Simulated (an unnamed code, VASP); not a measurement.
# Cross-check of Cu3N between VASP and the unnamed code, part 3 of 3

One calculation is typed for both programs; each brings its own data sets. How far apart do they land? The cell is taken from a series of runs on this material, whose earlier steps may have relaxed, scaled, displaced or heated it; both programs get it as it stands.

VASP 6.6.1 and the unnamed code.

So far: The starting structure; VASP: zone-centre phonons, PBE.

### Step 3. The unnamed code: zone-centre phonons, PBE

Level of this step: the unnamed code beside VASP: Kohn-Sham DFT, plane waves, PBE (unnamed code).

The unnamed code runs on its default PAW (the set named soft_2) files.

The same cell, functional and mesh now go to the unnamed code, which takes its cutoff from its data sets.

input.yaml

```yaml
crystal:
  lattice:
    - [3.8272904701, 0.0, 0.0]
    - [0.0, 3.8272904701, 0.0]
    - [0.0, 0.0, 3.8272904701]
  atoms:
    - { symbol: Cu, position: [0.5, 0.0, 0.0] }
    - { symbol: Cu, position: [0.0, 0.5, 0.0] }
    - { symbol: Cu, position: [0.0, 0.0, 0.5] }
    - { symbol: "N", position: [0.0, 0.0, 0.0] }
kpoints:
  mp_grid: { grid: [10, 10, 10] }
hamiltonian:
  xc: pbe
scf:
  occupations: { method: fixed }
output:
  eigenvalues: true
phonons:
  method: dfpt
  dielectric: true
  rigid_motions: translations
```

Launch:

```console
> dft run input.yaml --threads 2 --pin off --max-ram 5120MiB --backend cpu --events-out ev --progress --plain --runs-dir out
```

Numbers of over 12 decimals in the logs are rounded to 6 here.

What it wrote:

```text
Engine: dft, aarch64-unknown-linux-gnu
Pseudopotentials: kind: paw
Pseudopotential: Cu, paw, valence charge 19, recommended cutoff 420 eV (normal), Cu.paw
Pseudopotential: N, paw, valence charge 5, recommended cutoff 420 eV (normal), N.paw
Functional definition: PBE
  parameter kappa = 0.804
  parameter beta = 0.066725
  exchange = pbe_x(kappa = kappa, mu = beta*pi^2/3)
  correlation = pbe_c(beta = beta)
Crystal: 4 atoms, lattice volume = 56.063 Å³
Basis set: ecut = 420 eV, 1045 PW (Γ), exchange–correlation on 54×54×54 points (8 copies of the dense FFT grid, shifted against one another)
Bands: 38, of which v1, the nominal top of the filled ones, is band 31 counted from 1 (30 counted from 0)
Symmetry: 48 space group operations
k-points: 312 of 1000 (irreducible under 2 space group operations, time reversal used)
Non-local potential: Cu, projectors of the file, l = 0: 3, l = 1: 2, l = 2: 3, l = 3: 1
Non-local potential: N, projectors of the file, l = 0: 2, l = 1: 2, l = 2: 1
PAW form: soft (Blöchl's): semilocal exchange-correlation on the pseudo side does not see the compensation charge
PAW one-centre angular grid: Cu, 590 points (default); XC on 64 Gauss nodes
PAW one-centre angular grid: N, 110 points (default); XC on 64 Gauss nodes
Initial density: superposition of atomic densities (neutral atoms: chi_scale 0, normalization atom), corrected by the library's trained network
Initial wavefunctions: pseudopotential atomic-orbital guess
Functional: x = pbe(κ = 0.804, μ = 0.219515), c = pbe(β = 0.066725)
SCF iter   1: F=—  HF=-20258.334590 eV  |F-HF|=—  |Δ(HF+E_count)|=         —  Δρ=3.16e-3  dr2=2.63e-3  ethr=1.77e-3  ⟨swp⟩=4.7  Hψ=35461  notcnv=0  defer=1476
preconditioner: auto → Resta (q_TF=auto, 2.774 Å⁻¹)  ε∞=11.1  [insulator: Δε(μ)=0.233 eV  Ē_g=9.605 eV  n_scr=18 (ndim 8)  ℏωp=30.6 eV  f_vac=0.130  ε∞_Penn≈11.1]
SCF iter   2: F=—  HF=-20258.334881 eV  |F-HF|=—  |Δ(HF+E_count)|=   2.91e-4  Δρ=1.68e-3  dr2=5.78e-4  ethr=4.24e-6  ⟨swp⟩=2.4  Hψ=24390  notcnv=0  defer=1543
SCF iter   3: F=—  HF=-20258.334815 eV  |F-HF|=—  |Δ(HF+E_count)|=   6.60e-5  Δρ=1.12e-3  dr2=3.82e-4  ethr=9.32e-7  ⟨swp⟩=2.0  Hψ=20651  notcnv=0  defer=1543
SCF iter   4: F=—  HF=-20258.334810 eV  |F-HF|=—  |Δ(HF+E_count)|=   5.83e-6  Δρ=3.51e-4  dr2=3.43e-5  ethr=6.16e-7  ⟨swp⟩=2.2  Hψ=14862  notcnv=0  defer=832
SCF iter   5: F=—  HF=-20258.334818 eV  |F-HF|=—  |Δ(HF+E_count)|=   8.84e-6  Δρ=1.41e-4  dr2=8.09e-6  ethr=5.54e-8  ⟨swp⟩=2.0  Hψ=15890  notcnv=0  defer=611
SCF iter   6: F=—  HF=-20258.334823 eV  |F-HF|=—  |Δ(HF+E_count)|=   4.43e-6  Δρ=2.94e-5  dr2=5.67e-7  ethr=1.30e-8  ⟨swp⟩=2.0  Hψ=14956  notcnv=0  defer=611
SCF iter   7: F=—  HF=-20258.334823 eV  |F-HF|=—  |Δ(HF+E_count)|=   2.27e-7  Δρ=1.59e-5  dr2=1.14e-7  ethr=9.15e-10  ⟨swp⟩=2.0  Hψ=15216  notcnv=0  defer=611
SCF iter   8: F=—  HF=-20258.334823 eV  |F-HF|=—  |Δ(HF+E_count)|=   1.10e-7  Δρ=2.31e-6  dr2=4.28e-9  ethr=1.84e-10  ⟨swp⟩=2.0  Hψ=16368  notcnv=0  defer=611
SCF iter   9: F=—  HF=-20258.334823 eV  |F-HF|=—  |Δ(HF+E_count)|=   8.67e-9  Δρ=9.95e-7  dr2=9.61e-10  ethr=6.90e-12  ⟨swp⟩=2.0  Hψ=16291  notcnv=0  defer=611
SCF iter  10: F=—  HF=-20258.334823 eV  |F-HF|=—  |Δ(HF+E_count)|=  8.00e-10  Δρ=4.39e-7  dr2=1.36e-10  ethr=1.55e-12  ⟨swp⟩=2.0  Hψ=15800  notcnv=0  defer=611
SCF iter  11: F=-20258.334823 eV  HF=-20258.334823 eV  |F-HF|=3.64e-12  |Δ(HF+E_count)|=  1.09e-11  Δρ=9.21e-8  dr2=4.35e-12  ethr=1.00e-12  ⟨swp⟩=10.3  Hψ=61471  notcnv=0
SCF 1 converged in 11 iterations: F = -20258.334823 eV  dr2 = 4.35e-12
  greatest PAW one-centre occupation: 1.000 electrons in one spin orbital (limit 2), on the Cu atom at site 2 (counted from 0), in its partial waves of l = 0
NSCF: frozen V_eff on 50 k-points
DFPT response loops at Γ: preconditioner auto → Resta (q_TF=auto, 2.774 Å⁻¹)  ε∞=16.4 (no band partly filled); β = 1.00, the filter's whole step (`scf.mixing.beta` (0.50) is not read by the response loops at its default; to damp them type it under 1.00, their step now; it binds the ground state too); Broyden in place of MSR1
── the response to a field inside a basis, on 12×12×12 k-points: an SCF that follows is theirs, and a resumed run solves both again ──
Bands: 32, of which v1, the nominal top of the filled ones, is band 31 counted from 1 (30 counted from 0)
k-points: 56
Initial density: handed on by an earlier stage of this run
Initial wavefunctions: pseudopotential atomic-orbital guess (no wavefunctions were taken with the density)
Eigensolver: Dense (56 Hₖ)
SCF iter   1: F=—  HF=-20258.324720 eV  |F-HF|=—  |Δ(HF+E_count)|=         —  Δρ=3.52e-4  dr2=1.11e-5  ethr=1.00e-1
preconditioner: auto → Resta (q_TF=auto, 2.774 Å⁻¹)  ε∞=29.9  [insulator: Δε(μ)=0.361 eV  Ē_g=5.685 eV  n_scr=18 (ndim 8)  ℏωp=30.6 eV  f_vac=0.129  ε∞_Penn≈29.9]
SCF iter   2: F=—  HF=-20258.324737 eV  |F-HF|=—  |Δ(HF+E_count)|=   1.68e-5  Δρ=4.85e-4  dr2=7.31e-5  ethr=1.78e-8
SCF iter   3: F=—  HF=-20258.324737 eV  |F-HF|=—  |Δ(HF+E_count)|=   2.81e-7  Δρ=1.66e-4  dr2=3.90e-6  ethr=1.78e-8
SCF iter   4: F=—  HF=-20258.324732 eV  |F-HF|=—  |Δ(HF+E_count)|=   4.94e-6  Δρ=2.41e-5  dr2=8.25e-8  ethr=6.29e-9
SCF iter   5: F=—  HF=-20258.324732 eV  |F-HF|=—  |Δ(HF+E_count)|=   7.04e-7  Δρ=1.86e-5  dr2=1.20e-7  ethr=1.33e-10
SCF iter   6: F=-20258.324732 eV  HF=-20258.324732 eV  |F-HF|=9.99e-9  |Δ(HF+E_count)|=   1.21e-8  Δρ=5.83e-6  dr2=2.01e-8  ethr=1.33e-10
SCF 1 converged in 6 iterations: F = -20258.324732 eV  dr2 = 2.01e-8
  greatest PAW one-centre occupation: 1.000 electrons in one spin orbital (limit 2), on the Cu atom at site 0 (counted from 0), in its partial waves of l = 0
DFPT response loops at Γ: preconditioner auto → Resta (q_TF=auto, 2.774 Å⁻¹)  ε∞=12.9 (no band partly filled); β = 1.00, the filter's whole step (`scf.mixing.beta` (0.50) is not read by the response loops at its default; to damp them type it under 1.00, their step now; it binds the ground state too); Broyden in place of MSR1
WARN: field response: ε∞ stands inside a basis, on 12×12×12 points; the force constants stand on the 10×10×10 k-mesh, whose period is 9.63 times the interband length at k = (-0.5000, -0.5000, -0.5000), direct gap 0.824 eV, under 14: take them and everything formed from them as unconverged, and compare with a denser kpoints.mp_grid
SCF converged after 11 iterations
Free energy (F): -20258.334823 eV
Harris-Foulkes:  -20258.334823 eV  (|F-HF|=3.64e-12)
Internal energy: -20258.334823 eV  (E = F + TS)
E sigma→0 (E₀):  -20258.334823 eV
Fermi energy:    10.999193 eV
--- Per-component energies (eV) ---
  E_band       = -1397.882387
  E_kinetic    = 1027.265159
  E_local      = -15500.956077  (includes V_loc(G=0)·N_el)
  E_nonlocal   = 1226.326713
  E_hartree    = 6828.222749
  E_xc         = -324.910752
  E_vxc        = -417.945184  (∫ρ·V_xc dr)
  E_paw        = -5123.940580  (= ΣΔE_a)
  E_vpaw       = -1389.019333  (= ΣTr[D̂ρ^β])
  E_aug_tail   = 0.000945  (compensation charges beyond the density's cutoff)
  E_ewald      = -8390.342981
  E_smearing   = -0.000000  (= −TS)
  E_closure    = -0.000000  (closes the sum)
  Σ components = -20258.334823   (vs F -20258.334823, Δ=0.00e0)
--- Band table (eV; the first three rows and the last of 312) ---
  k-point 0: bands = [... 27 lower, 9.2193, 9.2193, 9.2193, 9.2675, 11.9685, 16.2129, 16.2129, 17.5522, ... 3 higher]
  k-point 1: bands = [... 27 lower, 9.2194, 9.2430, 9.2465, 9.2465, 12.0851, 15.7111, 16.2724, 17.5998, ... 3 higher]
  k-point 2: bands = [... 27 lower, 9.1714, 9.2195, 9.3284, 9.3284, 12.3455, 14.9927, 16.4564, 17.7318, ... 3 higher]
  k-point 311: bands = [... 27 lower, 9.1822, 10.9992, 10.9992, 10.9992, 11.8235, 11.8235, 11.8235, 17.1472, ... 3 higher]
--- Phonons (Γ-DFPT): 3 representative perturbations + reference, on 312 of 1000 k-points (Σ response iterations 12) ---
  k mesh reduced under 2 symmetry operations, with k and −k counted as one. Each operation leaves every solved perturbation unchanged. A smaller set is not considered because the run solves the response to a homogeneous field
  ASR residual: 1.070e-5 → 0.000e0 eV/Å²; symmetrization residual: 1.961e-6 eV/Å²
  ASR residual per site (eV/Å²): 1.07e-5 1.07e-5 1.07e-5 2.07e-6
  Γ frequencies (cm⁻¹): 0.00 0.00 0.00 88.08 88.08 88.08 145.41 145.41 145.41 626.29 626.29 626.29
  ε∞ (high-frequency dielectric tensor):
       13.230728     0.000000     0.000000
        0.000000    13.230728     0.000000
        0.000000     0.000000    13.230728
  ε⁰ (static dielectric tensor: ions relaxed, cell fixed):
       13.629386     0.000000     0.000000
        0.000000    13.629386    -0.000000
        0.000000    -0.000000    13.629386
  ε⁰ − ε∞ (ionic part):
        0.398658    -0.000000     0.000000
       -0.000000     0.398658    -0.000000
        0.000000    -0.000000     0.398658
  softest optical mode at Γ: 88.08 cm⁻¹; the repairs (sum rule, projections) moved no ω² at Γ by more than (0.71 cm⁻¹)²
  Born effective charges Z* (e; rows j = field, columns β = displacement):
    site 0:
         1.46561    0.00000    0.00000
         0.00000   -0.02261   -0.00000
         0.00000    0.00000   -0.02261
    site 1:
        -0.02261   -0.00000    0.00000
        -0.00000    1.46561   -0.00000
        -0.00000    0.00000   -0.02261
    site 2:
        -0.02261   -0.00000   -0.00000
         0.00000   -0.02261   -0.00000
        -0.00000    0.00000    1.46561
    site 3:
        -1.42038   -0.00000    0.00000
         0.00000   -1.42038    0.00000
        -0.00000    0.00000   -1.42038
  Z* charge neutrality: 5.329e-4 e pre-enforcement
  solved inside a basis spanned on kpoints, on 12×12×12 k-points transformed towards the longest dipole: ε∞ is read to err by 4.1e-2, Z* by 2.0e-2 e (field_mesh: kpoints solves on kpoints); Z* is corrected for what the basis lacks
  optical modes at Γ without the LO–TO term, one row a degenerate level:
      ω (cm⁻¹)  modes    IR ((D/Å)²/amu)
         88.08      3             0.0000
        145.41      3             0.0012
        626.29      3            12.3084
  optical modes at Γ + LO–TO along q̂ = [1.0000, 0.0000, 0.0000]:
      ω (cm⁻¹)  modes    IR ((D/Å)²/amu)
[...]
optical modes at Γ + LO–TO along q̂ = [0.0000, 1.0000, 0.0000]:
      ω (cm⁻¹)  modes    IR ((D/Å)²/amu)
[...]
145.41      1             0.0004
        626.29      2             8.2056
        635.64      1             4.1028
  optical modes at Γ + LO–TO along q̂ = [0.0000, 0.0000, 1.0000]:
      ω (cm⁻¹)  modes    IR ((D/Å)²/amu)
         88.08      3             0.0000
        145.41      2             0.0008
        145.41      1             0.0004
        626.29      2             8.2056
        635.64      1             4.1028
```

Elapsed: 4.5 min, on 2 threads of Arm Neoverse V2, shared host.

### Step 4. Comparison

Known differences besides the potentials themselves: fixed occupations in the unnamed code, narrow Gaussian smearing in VASP; VASP's response is taken on the typed mesh, the unnamed code refines its own for the field response alone; the data sets hold 62 valence electrons in the unnamed code (on its default PAW (the set named soft_2) files) and 38 in VASP; the cutoff is 420 eV in the unnamed code and 600 eV in VASP. Total energies have different zeros and are not compared.

Both answers:

```
                                     quantity  unnamed  VASP  difference
                                        ε∞ xx   13.23  13.88     -4.71 %
                                        ε∞ yy   13.23  13.88     -4.71 %
                                        ε∞ zz   13.23  13.88     -4.71 %
Born charge of Cu1 (mean of the diagonal) (e)    0.47   0.50       -0.02
 Born charge of N4 (mean of the diagonal) (e)   -1.42  -1.49       +0.07
                   optical mode 1 to 3 (cm⁻¹)    88.1   87.9     +0.15 %
                   optical mode 4 to 6 (cm⁻¹)   145.4  145.4     -0.01 %
                   optical mode 7 to 9 (cm⁻¹)   626.3  632.3     -0.95 %
```

Modes are paired by rising frequency, not by their patterns, so a pair may set unlike modes beside each other; they are those without the splitting of longitudinal modes.

### Step 5. What came out

```json
{
 "r.m.s. difference of the optical zone-centre modes, each program's sorted by frequency (zone-centre phonons, PBE)": "3.5 cm⁻¹",
 "difference in ε∞ xx (zone-centre phonons, PBE)": "-4.7 %"
}
```

What this shows: The r.m.s. difference of the optical zone-centre modes, each program's sorted by frequency is 3.5 cm⁻¹ (zone-centre phonons, PBE). The data sets hold unlike numbers of valence electrons (62 in the unnamed code and 38 in VASP), so part of the differences may come from the potentials. Among the rows given in per cent, the largest difference of the zone-centre phonons, PBE pair is in ε∞ xx, -4.7 %. How closely two codes agree says nothing of how well the functional describes the real material.

[Lines on the potential files, build, host, timing and source positions are cut from VASP's logs without a mark.]

[Logs are printed without paths, hosts, clocks, repeated set-up lines and the standing remarks that a program may print on its own settings, such as how far it seeks lower states.]

[Hosts, paths, dates, database ids (printed as entryN), source tags and the programs' standing remarks are cut or masked in the printed files.]

[VASP runs that did not converge can be left out without a line of their own.]
